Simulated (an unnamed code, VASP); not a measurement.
# InGa23O36: VASP beside the unnamed code

One calculation is typed for both programs; each brings its own data sets and cutoff. How far apart do they land? The structure shown is the end of the VASP relaxation below.

Method: plane waves, with VASP 6.6.1 beside it; single point at PBEsol, in the unnamed code.

### 1. Set-up

The cell holds 60 atoms: 1 In, 23 Ga and 36 O. Its edges and angles: a = 7.594 Å, b = 22.783 Å, c = 12.349 Å, α = 50.9°, β = 50.9°, γ = 23.3°. It derives from Ga2O3. Nearest the centre at fractional (0.342, 0.114, 0.999): In1 at 0.05 Å, O25 at 2.13 Å, O54 at 2.15 Å, O51 at 2.15 Å, O43 at 2.16 Å, O42 at 2.18 Å, O39 at 2.18 Å, Ga4 at 3.10 Å.

### 2. VASP: relaxation, PBEsol

This run makes the geometry at which the two programs are then compared.

Lines of VASP's logs that name or quote its potential files are left out.

File INCAR:

```
SYSTEM = InGa23O36
PREC = Normal
ENCUT = 400
EDIFF = 1E-05
NELM = 120
ISMEAR = 0
SIGMA = 0.05
LREAL = Auto
ALGO = Fast
GGA = PS
NBANDS = 192
LORBIT = 11
LWAVE = True
LCHARG = .TRUE.
KPAR = 4
NCORE = 2
IBRION = 2
NSW = 50
ISIF = 2
EDIFFG = -0.03
POTIM = 0.4
MAXMIX = 40
ISYM = 0
```

File POSCAR:

```
InGa23O36
1.0
    4.7791884573      1.5354041827      5.6989087678
   14.3375653719     -4.6062125481     17.0967263034
   12.3492581518      0.0000000000      0.0128705660
In Ga O
1 23 36
Direct
    0.3420732400      0.1148848000      0.9980578100
    0.3416770500      0.4472256800      0.9990579400
    0.8416770500      0.2805590200      0.4990579400
    0.3416770500      0.7805590200      0.9990579400
    0.8416770500      0.6138923500      0.4990579400
    0.8416770500      0.9472256800      0.4990579400
    0.1583229500      0.0527743200      0.5009420600
    0.1583229500      0.3861076500      0.5009420600
    0.6583229500      0.2194409800      0.0009420600
    0.1583229500      0.7194409800      0.5009420600
    0.6583229500      0.5527743200      0.0009420600
    0.6613547500      0.8857201900      0.0015324700
    0.1015821200      0.0338607100      0.8067858500
    0.1015821200      0.3671940400      0.8067858500
    0.6015821200      0.2005273700      0.3067858500
    0.1015821200      0.7005273700      0.8067858500
    0.6015821200      0.5338607100      0.3067858500
    0.6015821200      0.8671940400      0.3067858500
    0.4034139500      0.1318979100      0.6892051000
    0.3984178800      0.4661392900      0.6932141500
    0.8984178800      0.2994726300      0.1932141500
    0.3984178800      0.7994726300      0.6932141500
    0.8984178800      0.6328059600      0.1932141500
    0.8984178800      0.9661392900      0.1932141500
    0.3709310800      0.1276680900      0.1298798100
    0.3721705500      0.4573901800      0.1311538800
    0.8721705500      0.2907235200      0.6311538800
    0.3721705500      0.7907235200      0.1311538800
    0.8721705500      0.6240568500      0.6311538800
    0.8721705500      0.9573901800      0.6311538800
    0.1278294500      0.0426098200      0.3688461200
    0.1278294500      0.3759431500      0.3688461200
    0.6278294500      0.2092764800      0.8688461200
    0.1278294500      0.7092764800      0.3688461200
    0.6278294500      0.5426098200      0.8688461200
    0.6278294500      0.8759431500      0.8688461200
    0.2199154700      0.0733051600      0.6068594000
    0.2199154700      0.4066384900      0.6068594000
    0.7199154700      0.2399718200      0.1068594000
    0.2199154700      0.7399718200      0.6068594000
    0.7199154700      0.5733051600      0.1068594000
    0.7165728800      0.9064038300      0.1049593800
    0.2811155900      0.0920219100      0.8908406000
    0.2800845300      0.4266948400      0.8931406000
    0.7800845300      0.2600281800      0.3931406000
    0.2800845300      0.7600281800      0.8931406000
    0.7800845300      0.5933615100      0.3931406000
    0.7800845300      0.9266948400      0.3931406000
    0.4440264000      0.1480088000      0.3880687000
    0.4440264000      0.4813421300      0.3880687000
    0.9426045100      0.3136578300      0.8890989600
    0.4440264000      0.8146754700      0.3880687000
    0.9440264000      0.6480088000      0.8880687000
    0.9440264000      0.9813421300      0.8880687000
    0.0559736000      0.0186578700      0.1119313000
    0.0559736000      0.3519912000      0.1119313000
    0.5559736000      0.1853245300      0.6119313000
    0.0559736000      0.6853245300      0.1119313000
    0.5559736000      0.5186578700      0.6119313000
    0.5559736000      0.8519912000      0.6119313000
```

File KPOINTS:

```
Automatic mesh
0
Gamma
4 2 1
0 0 0
```

PAW data sets: In, Ga and O (PBE family, release 64).

The run is started by

```console
mpirun -np 8 vasp_std
```

Numbers of over 12 decimals in the logs are rounded to 6 here.

The program printed:

```text
[banner, memory and clock lines left out]
running    8 mpi-ranks, on    1 nodes
[...]
|                                                                             |
|               ----> ADVICE to this user running VASP <----                  |
|                                                                             |
|     You enforced a specific xc type in the INCAR file but a different       |
|     [... a line on the potential file left out ...]
|     I HOPE YOU KNOW WHAT YOU ARE DOING!                                     |
|                                                                             |

 LDA part: xc-table for (Slater+PW92), standard interpolation
 POSCAR, INCAR and KPOINTS ok, starting setup
[...]
entering main loop
       N       E                     dE             d eps       ncg     rms          rms(c)
DAV:   1     0.145657574436E+04    0.14566E+04   -0.12659E+05  2320   0.114E+03
DAV:   2    -0.308523026336E+03   -0.17651E+04   -0.17083E+04  2736   0.282E+02
[...]
1 F= -.38192602E+03 E0= -.38192602E+03  d E =-.381926E+03
[... from here on, the cycles between the ionic steps are left out ...]
   2 F= -.38284973E+03 E0= -.38284973E+03  d E =-.923715E+00
   3 F= -.38294042E+03 E0= -.38294042E+03  d E =-.101440E+01
   8 F= -.38324526E+03 E0= -.38324526E+03  d E =-.179774E-01
   9 F= -.38324628E+03 E0= -.38324628E+03  d E =-.189935E-01
  10 F= -.38325772E+03 E0= -.38325772E+03  d E =-.114402E-01
  11 F= -.38325940E+03 E0= -.38325940E+03  d E =-.131189E-01
  12 F= -.38326511E+03 E0= -.38326511E+03  d E =-.571017E-02
  13 F= -.38326515E+03 E0= -.38326515E+03  d E =-.575451E-02
  14 F= -.38326846E+03 E0= -.38326846E+03  d E =-.331347E-02
  15 F= -.38326852E+03 E0= -.38326852E+03  d E =-.337394E-02
  16 F= -.38327025E+03 E0= -.38327025E+03  d E =-.172571E-02
  17 F= -.38327028E+03 E0= -.38327028E+03  d E =-.175207E-02
  18 F= -.38327115E+03 E0= -.38327115E+03  d E =-.870227E-03
  19 F= -.38327118E+03 E0= -.38327118E+03  d E =-.905119E-03
  20 F= -.38327179E+03 E0= -.38327179E+03  d E =-.613371E-03
 trial-energy change:   -0.000613  1 .order   -0.000563   -0.001017   -0.000110
 step:   1.4097(harm=  1.4511)  dis= 0.00328  next Energy=  -383.271799 (dE=-0.618E-03)
 reached required accuracy - stopping structural energy minimisation
 writing wavefunctions
```

Parts of OUTCAR (step 2):

```text
  Total      -12.5498004     -9.7227280    -11.9826527      0.0378837     -0.1198908      0.4091967
  in kB      -31.0399208    -24.0476101    -29.6371716      0.0936993     -0.2965306      1.0120826
  external PRESSURE =     -28.2415675 kB  Pullay stress =       0.0000000 kB

 POSITION                                       TOTAL-FORCE (eV/Angst)
 -----------------------------------------------------------------------------------
     15.62128     -0.00037      3.95393         0.004475     -0.001565     -0.012333
     20.37757     -1.56599      9.58900         0.010159      0.010363      0.003275
     14.20672     -0.00536      9.59879        -0.004405     -0.004564     -0.001820
     12.82505     -3.04045     15.28853         0.004748     -0.002378      0.002742
     18.98133     -1.53476     15.30088        -0.008757     -0.006506      0.001854
     23.76962     -3.06557     20.98372        -0.007986      0.005813     -0.001680
      7.69325     -0.00068      1.80531        -0.002058     -0.010000     -0.004322
     12.48592     -1.54051      7.49949         0.006110     -0.001244      0.005188
      6.27891     -0.01403      7.48222        -0.003899     -0.014376     -0.007022
     17.25808     -3.06789     13.20667        -0.009767      0.009533      0.008678
     11.08377     -1.54648     13.20650        -0.007335      0.001626      0.011004
     15.85560     -3.04920     18.89618         0.001177      0.020069     -0.004304
     10.93986      0.03092      1.20411        -0.000348     -0.004371     -0.002725
     15.71260     -1.56887      6.89958         0.009832     -0.003430      0.006340
[...]
-----------------------------------------------------------------------------------
    total drift:                                0.020881      0.079473     -0.003253

  FREE ENERGIE OF THE ION-ELECTRON SYSTEM (eV)
  ---------------------------------------------------
  free  energy   TOTEN  =      -383.2717943376 eV

  energy  without entropy=     -383.2717943376  energy(sigma->0) =     -383.27179434

 reached required accuracy - stopping structural energy minimisation

[... 1 further part left out ...]
```

The gap is read on the k-mesh alone, so it is an upper bound where the band edges lie off the mesh. The PAW data sets were made with PBE, which is usual practice but a small mismatch for other functionals. The data sets In and Ga keep the semicore shell frozen, which is cheaper and a little less accurate.

[end of part 1 of 2]

[Lines on the potential files, build, host, timing and source positions are cut from VASP's logs without a mark.]

[Logs are printed without paths, hosts, clocks, repeated set-up lines and the standing remarks that a program may print on its own settings, such as how far it seeks lower states.]

[Hosts, paths, dates, database ids (printed as entryN), source tags and the programs' standing remarks are cut or masked in the printed files.]
